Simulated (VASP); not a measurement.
# BeTe (F-43m) in VASP: a series of runs

The runs below take BeTe through single point, relaxation of cell and atoms, with PBE.

Program: VASP 6.6.1. These are calculated values, not measurements. Logs are shortened: lines on timing, memory, paths and dates and some standing lists are left out, and cuts for length are marked.

## 1. The cell of the first run

Symmetry: F-43m, No. 216, cubic system. The conventional cell has a = 5.664 Å, b = 5.664 Å, c = 5.664 Å, α = 90.00°, β = 90.00°, γ = 90.00°. Within 3.2 Å of Be (site symmetry -43m) lie 4 Te at 2.45 Å. Within 3.2 Å of Te (site symmetry -43m) lie 4 Be at 2.45 Å.

## 2. Single point, PBE

INCAR reads:

```
ALGO = Normal ; EDIFF = 1E-6
ENCUT = 520 ; GGA = PE
ISIF = 2 ; ISMEAR = 0
LASPH = True ; LCHARG = False
LREAL = False ; LWAVE = False
NBANDS = 11 ; NELM = 100
PREC = Accurate ; SIGMA = 0.01
```

KPOINTS reads:

```
k-points
0
Gamma
  8 8 8
```

POSCAR reads:

```
BeTe
1.0
    0.0000000000      2.8318744347      2.8318744347
    2.8318744347      0.0000000000      2.8318744347
    2.8318744347      2.8318744347      0.0000000000
Be Te
1 1
Direct
    0.0000000000      0.0000000000      0.0000000000
    0.7500000000      0.7500000000      0.7500000000
```

Potentials or basis: VASP PAW PBE potentials, release 64 (Be, Te).

The run is started by

```bash
cat potpaw_PBE.64/Be/POTCAR potpaw_PBE.64/Te/POTCAR > POTCAR
mpirun -np 1 vasp_std > vasp.out
```

OUTCAR:

```text
EDIFF = 1E-6
   ENCUT = 520
   GGA = PE
   ISIF = 2
   ISMEAR = 0
   LASPH = True
   LREAL = False
   NELM = 100
   PREC = Accurate

 ion  position               nearest neighbor table
   1  0.000  0.000  0.000-   2 2.45   2 2.45   2 2.45   2 2.45
   2  0.750  0.750  0.750-   1 2.45   1 2.45   1 2.45   1 2.45

  LATTYP: Found a face centered cubic cell.
 ALAT       =     5.6637488694

  Lattice vectors:

 A1 = (   0.0000000000,   2.8318744347,   2.8318744347)
 A2 = (   2.8318744347,   0.0000000000,   2.8318744347)
 A3 = (   2.8318744347,   2.8318744347,   0.0000000000)

Analysis of symmetry for initial positions (statically):
=====================================================================
 Subroutine PRICEL returns:
 Original cell was already a primitive cell.

 Routine SETGRP: Setting up the symmetry group for a
 face centered cubic supercell.

 Subroutine GETGRP returns: Found 24 space group operations
 (whereof 24 operations were pure point group operations)
 out of a pool of 48 trial point group operations.

The static configuration has the point symmetry T_d .

Analysis of symmetry for dynamics (positions and initial velocities):
=====================================================================
 Subroutine PRICEL returns:
 Original cell was already a primitive cell.

 Routine SETGRP: Setting up the symmetry group for a
 face centered cubic supercell.

 Subroutine GETGRP returns: Found 24 space group operations
 (whereof 24 operations were pure point group operations)
 out of a pool of 48 trial point group operations.

The dynamic configuration has the point symmetry T_d .

 Subroutine INISYM returns: Found 24 space group operations
 (whereof 24 operations are pure point group operations),
 and found     1 'primitive' translations

----------------------------------------------------------------------------------------

                                     Primitive cell

  volume of cell :      45.4205

  direct lattice vectors                    reciprocal lattice vectors
     0.000000000  2.831874435  2.831874435    -0.176561501  0.176561501  0.176561501
     2.831874435  0.000000000  2.831874435     0.176561501 -0.176561501  0.176561501
     2.831874435  2.831874435  0.000000000     0.176561501  0.176561501 -0.176561501

  length of vectors
     4.004875232  4.004875232  4.004875232     0.305813490  0.305813490  0.305813490

  position of ions in fractional coordinates (direct lattice)
     0.000000000  0.000000000  0.000000000
     0.750000000  0.750000000  0.750000000

  ion indices of the primitive-cell ions
   primitive index   ion index
                 1           1
                 2           2

----------------------------------------------------------------------------------------

 KPOINTS: k-points

Automatic generation of k-mesh.
 Grid dimensions read from file:
 generate k-points for:    8    8    8

 Generating k-lattice:

  Cartesian coordinates                     Fractional coordinates (reciprocal lattice)
    -0.022070188  0.022070188  0.022070188     0.125000000  0.000000000  0.000000000
     0.022070188 -0.022070188  0.022070188     0.000000000  0.125000000  0.000000000
     0.022070188  0.022070188 -0.022070188     0.000000000  0.000000000  0.125000000

  Length of vectors
     0.038226686  0.038226686  0.038226686

  Shift w.r.t. Gamma in fractional coordinates (k-lattice)
     0.000000000  0.000000000  0.000000000

 Subroutine IBZKPT returns following result:
 ===========================================

 Found     29 irreducible k-points:

 Following reciprocal coordinates:
            Coordinates               Weight
  0.000000  0.000000  0.000000      1.000000
  0.125000  0.000000  0.000000      8.000000
  0.250000  0.000000  0.000000      8.000000
  0.375000  0.000000  0.000000      8.000000
  0.500000  0.000000  0.000000      4.000000
  0.125000  0.125000  0.000000      6.000000
[... 16 lines left out ...]
  0.500000  0.250000  0.125000     48.000000
 -0.375000  0.250000  0.125000     24.000000
 [... further k-points ...]
   k-points           NKPTS =     29   k-points in BZ     NKDIM =     29   number of bands    NBANDS=     11
   number of dos      NEDOS =    301   number of ions     NIONS =      2
   total plane-waves  NPLWV =  27000
   dimension x,y,z NGX =    30 NGY =   30 NGZ =   30
   dimension x,y,z NGXF=    60 NGYF=   60 NGZF=   60
   ions per type =               1   1
   NGX,Y,Z   is equivalent  to a cutoff of  12.45, 12.45, 12.45 a.u.
   NGXF,Y,Z  is equivalent  to a cutoff of  24.91, 24.91, 24.91 a.u.
 SYSTEM =  unknown system
   PREC   = accura    normal or accurate (medium, high low for compatibility)
   ISTART =      0    job   : 0-new  1-cont  2-samecut
   ICHARG =      2    charge: 1-file 2-atom 10-const
   ISPIN  =      1    spin polarized calculation?
   LNONCOLLINEAR =      F non collinear calculations
   LSORBIT =      F    spin-orbit coupling
   LASPH  =      T    aspherical Exc in radial PAW
   ENCUT  =  520.0 eV  38.22 Ry    6.18 a.u.   7.45  7.45  7.45*2*pi/ulx,y,z
   NELM   =    100;   NELMIN=  2; NELMDL= -5     # of ELM steps
   EDIFF  = 0.1E-05   stopping-criterion for ELM
   LREAL  =      F    real-space projection
   EDIFFG = 0.1E-04   stopping-criterion for IOM
   NSW    =      0    number of steps for IOM
   IBRION =     -1    ionic relax: 0-MD 1-quasi-New 2-CG
   NFREE  =      0    steps in history (QN), initial steepest desc. (CG)
   ISIF   =      2    stress and relaxation
   ISYM   =      2    0-nonsym 1-usesym 2-fastsym
   POTIM  = 0.5000    time-step for ionic-motion
   TEBEG  =    0.0;   TEEND  =   0.0 temperature during run
   PSTRESS=    0.0 pullay stress
   NELECT =       8.0000    total number of electrons
   NUPDOWN=      -1.0000    fix difference up-down
   EMIN   =  10.00;   EMAX   =-10.00  energy-range for DOS
   EFERMI =   0.00;   METHOD = LEGACY
   ISMEAR =     0;   SIGMA  =   0.01  broadening in eV -4-tet -1-fermi 0-gaus
   EFERMI_NEDOS =   21; number of points for ismear=-14 and -15
   IALGO  =     38    algorithm
   IMIX   =      4    mixing-type and parameters
     AMIX     =   0.40;   BMIX     =  1.00
     AMIX_MAG =   1.60;   BMIX_MAG =  1.00
  volume/ion in A,a.u.               =      22.71       153.26
  Fermi-wavevector in a.u.,A,eV,Ry     =   0.917672  1.734149 11.457765  0.842122
  Thomas-Fermi vector in A             =   2.042667
   LORBIT       =      0    0 simple, 1 ext, 2 COOP (PROOUT), +10 PAW based schemes
   GGA     = PE    functional components
   LHFCALC =     F    Hartree Fock is set to
   AEXX    =    0.0000 exact exchange contribution
   IVDW    =     0    specifies the selected vdW correction
   LEPSILON=     F    determine dielectric tensor
   LRPA    =     F    only Hartree local field effects (RPA)
 non-spin polarized calculation
 Gauss-broadening in eV      SIGMA  =   0.01
  energy-cutoff  :      520.00
  volume of cell :       45.42
 maximum number of plane-waves:      1243
 NGX is ok and might be reduce to    30
   NGX = 15   NGY = 15   NGZ = 15

 number of electron       8.0000000 magnetization

 Free energy of the ion-electron system (eV)
  ---------------------------------------------------
  ext. energy  EPLUGINS =         0.00000000
  ---------------------------------------------------
  free energy    TOTEN  =        -7.62446163 eV

  energy without entropy =       -7.62446163  energy(sigma->0) =       -7.62446163

 E-fermi :   4.9496     XC(G=0):  -8.9892

 val. band max:        4.9089678109   @ k =   0.0000   0.0000   0.0000
 cond. band min:       6.9234620652   @ k =   0.5000   0.5000   0.0000
 fundamental gap:      2.0144942543
 Fermi energy:         4.9495848024

 k-point     1 :       0.0000    0.0000    0.0000
  band No.  band energies     occupation
      1      -7.2780      2.00000
      2       4.9090      2.00000
      3       4.9090      2.00000
      4       4.9090      2.00000
      5       8.5324      0.00000
      6       8.5324      0.00000
      7       8.5324      0.00000
      8       8.6078      0.00000
      9      13.2003      0.00000
     10      15.1184      0.00000
     11      15.1184      0.00000

 k-point     2 :       0.1250    0.0000    0.0000
  band No.  band energies     occupation
      1      -7.1340      2.00000
      2       3.6160      2.00000
      3       4.6809      2.00000
      4       4.6809      2.00000
      5       8.4173      0.00000
      6       8.8676      0.00000
      7       8.8676      0.00000
      8       9.9209      0.00000
      9      13.6261      0.00000
     10      14.2114      0.00000
     11      14.2114      0.00000

 k-point     3 :       0.2500    0.0000    0.0000
  band No.  band energies     occupation
      1      -6.7375      2.00000
      2       1.6473      2.00000
      3       4.2533      2.00000
      4       4.2533      2.00000
      5       8.1849      0.00000
      6       9.3908      0.00000
      7       9.3908      0.00000
      8      11.8525      0.00000
      9      13.9356      0.00000
     10      13.9356      0.00000
     11      13.9418      0.00000

 k-point     4 :       0.3750    0.0000    0.0000
  band No.  band energies     occupation
      1      -6.2356      2.00000
      2       0.0964      2.00000
      3       3.9232      2.00000
      4       3.9232      2.00000
      5       8.0044      0.00000
      6       9.5316      0.00000
      7       9.5316      0.00000
      8      12.7513      0.00000
      9      14.5931      0.00000
     10      14.9551      0.00000
     11      14.9551      0.00000
[... 239 lines left out ...]
 k-point    22 :       0.3750    0.2500    0.1250
  band No.  band energies     occupation
      1      -6.4103      2.00000
      2       1.3926      2.00000
      3       2.7143      2.00000
      4       3.7126      2.00000
      5       8.5097      0.00000
      6       9.6993      0.00000
      7      10.3104      0.00000
      8      11.1513      0.00000
      9      13.9035      0.00000
     10      15.4254      0.00000
     11      15.9612      0.00000

 k-point    23 :       0.5000    0.2500    0.1250
  band No.  band energies     occupation
      1      -5.9656      2.00000
      2       0.3661      2.00000
      3       2.1836      2.00000
      4       3.2692      2.00000
      5       8.9409      0.00000
      6       9.5780      0.00000
      7      10.7977      0.00000
      8      11.7833      0.00000
      9      14.7097      0.00000
     10      15.1675      0.00000
     11      17.0856      0.00000

 k-point    24 :      -0.3750    0.2500    0.1250
  band No.  band energies     occupation
      1      -5.7428      2.00000
      2      -0.1133      2.00000
      3       2.0734      2.00000
      4       3.0525      2.00000
      5       9.0917      0.00000
      6       9.2990      0.00000
      7      11.5229      0.00000
      8      12.6052      0.00000
      9      13.3839      0.00000
     10      16.4267      0.00000
     11      16.7649      0.00000

 [... further k-points ...]

------------------------ aborting loop because EDIFF is reached ----------------------------------------

  FORCE on cell =-STRESS in cart. coord.  units (eV):
  Direction    XX          YY          ZZ          XY          YZ          ZX
  --------------------------------------------------------------------------------------
  -------------------------------------------------------------------------------------
  Total        0.0395051      0.0395051      0.0395051     -0.0000000      0.0000000      0.0000000
  in kB        1.3935163      1.3935163      1.3935163     -0.0000000      0.0000000      0.0000000
  external PRESSURE =       1.3935163 kB  Pullay stress =       0.0000000 kB

 VOLUME and BASIS-vectors are now :
 -----------------------------------------------------------------------------
  energy-cutoff  :      520.00
  volume of cell :       45.42
      direct lattice vectors                 reciprocal lattice vectors
     0.000000000  2.831874435  2.831874435    -0.176561501  0.176561501  0.176561501
     2.831874435  0.000000000  2.831874435     0.176561501 -0.176561501  0.176561501
     2.831874435  2.831874435  0.000000000     0.176561501  0.176561501 -0.176561501

 POSITION                                       TOTAL-FORCE (eV/Angst)
 -----------------------------------------------------------------------------------
      0.00000      0.00000      0.00000        -0.000000     -0.000000     -0.000000
      4.24781      4.24781      4.24781         0.000000      0.000000      0.000000
 -----------------------------------------------------------------------------------
    total drift:                               -0.000000     -0.000000     -0.000000

  FREE ENERGIE OF THE ION-ELECTRON SYSTEM (eV)
  ---------------------------------------------------
  free  energy   TOTEN  =        -7.6244616261 eV

  energy  without entropy=       -7.6244616261  energy(sigma->0) =       -7.62446163
```

Run time: 13 s. Hardware: 1 thread of Intel Xeon 8259CL, shared host; peak memory 0.17 GiB.

What came out:

- Free energy: -7.6245 eV
- Pressure: 0.1 GPa
- Band gap on the k mesh: 2.01 eV (least direct gap 3.62 eV)

Levels at points of the mesh, in eV from the valence-band top:
| k point | band 1 | band 2 | band 3 | band 4 | band 5 | band 6 | band 7 | band 8 |
| --- | --- | --- | --- | --- | --- | --- | --- | --- |
| (0.00, 0.00, 0.00) | -12.19 | 0.00 | 0.00 | 0.00 | 3.62 | 3.62 | 3.62 | 3.70 |
| (0.50, 0.00, 0.00) | -10.88 | -5.43 | -1.10 | -1.10 | 3.03 | 4.60 | 4.60 | 7.82 |
| (0.50, 0.50, 0.00) | -10.41 | -5.03 | -2.58 | -2.58 | 2.01 | 2.69 | 9.60 | 9.60 |

Caveat: spin-orbit coupling is left out, which moves the levels of the heavy elements. A k mesh can miss the band edges.

## 3. Relaxation of cell and atoms, PBE

INCAR reads:

```
SYSTEM = BeTe
  PREC = Accurate
  ENCUT = 600
  EDIFF = 1E-6
  ISMEAR = 0
  SIGMA = 0.01
  LREAL = .False.
  LASPH = .True.
  NELM = 80
  ALGO = Normal
  ISIF = 3
  LWAVE = .False.
  LCHARG = .False.
  GGA = PE
  IBRION = 2
  NSW = 80
  EDIFFG = -0.001
```

KPOINTS reads:

```
regular mesh
0
Gamma
  8 8 8
  0 0 0
```

POSCAR is that of step 2.

Potentials or basis: VASP PAW PBE potentials, release 64 (Be, Te).

The run is started by

```bash
cat potpaw_PBE.64/Be/POTCAR potpaw_PBE.64/Te/POTCAR > POTCAR
mpirun -np 1 vasp_std > vasp.out
```

It took 17 s on 1 thread of Intel Xeon 8259CL, shared host; peak memory 0.18 GiB.

Results (log left out):

```yaml
Free_energy: -7.6245 eV
Relaxed_volume: 22.77 Å³/atom
Relaxed_cell: a = 4.008 Å, b = 4.008 Å, c = 4.008 Å, α = 60.00°, β = 60.00°, γ = 60.00°
Space_group_after_relaxing_to_0.1_Å: F-43m (No. 216)
Energy_gained_by_relaxing: 0.0 meV/atom
Ionic_steps: 3
Pressure_after_relaxing: 0.0 GPa
Band_gap_on_the_k_mesh: 2.02 eV (least direct gap 3.63 eV)
```

Final structure:
```
Be Te
1.0
     0.00000    2.83421    2.83421
     2.83421    0.00000    2.83421
     2.83421    2.83421    0.00000
Be Te
1 1
Direct
  0.00000 0.00000 0.00000
  0.75000 0.75000 0.75000
```

Levels at points of the mesh, in eV from the valence-band top:
| k point | band 1 | band 2 | band 3 | band 4 | band 5 | band 6 | band 7 | band 8 |
| --- | --- | --- | --- | --- | --- | --- | --- | --- |
| (0.00, 0.00, 0.00) | -12.17 | 0.00 | 0.00 | 0.00 | 3.63 | 3.63 | 3.63 | 3.68 |
| (0.50, 0.00, 0.00) | -10.87 | -5.42 | -1.10 | -1.10 | 3.02 | 4.60 | 4.60 | 7.82 |
| (0.50, 0.50, 0.00) | -10.40 | -5.01 | -2.57 | -2.57 | 2.02 | 2.69 | 9.58 | 9.58 |

Caveat: spin-orbit coupling is left out, which moves the levels of the heavy elements. A k mesh can miss the band edges.
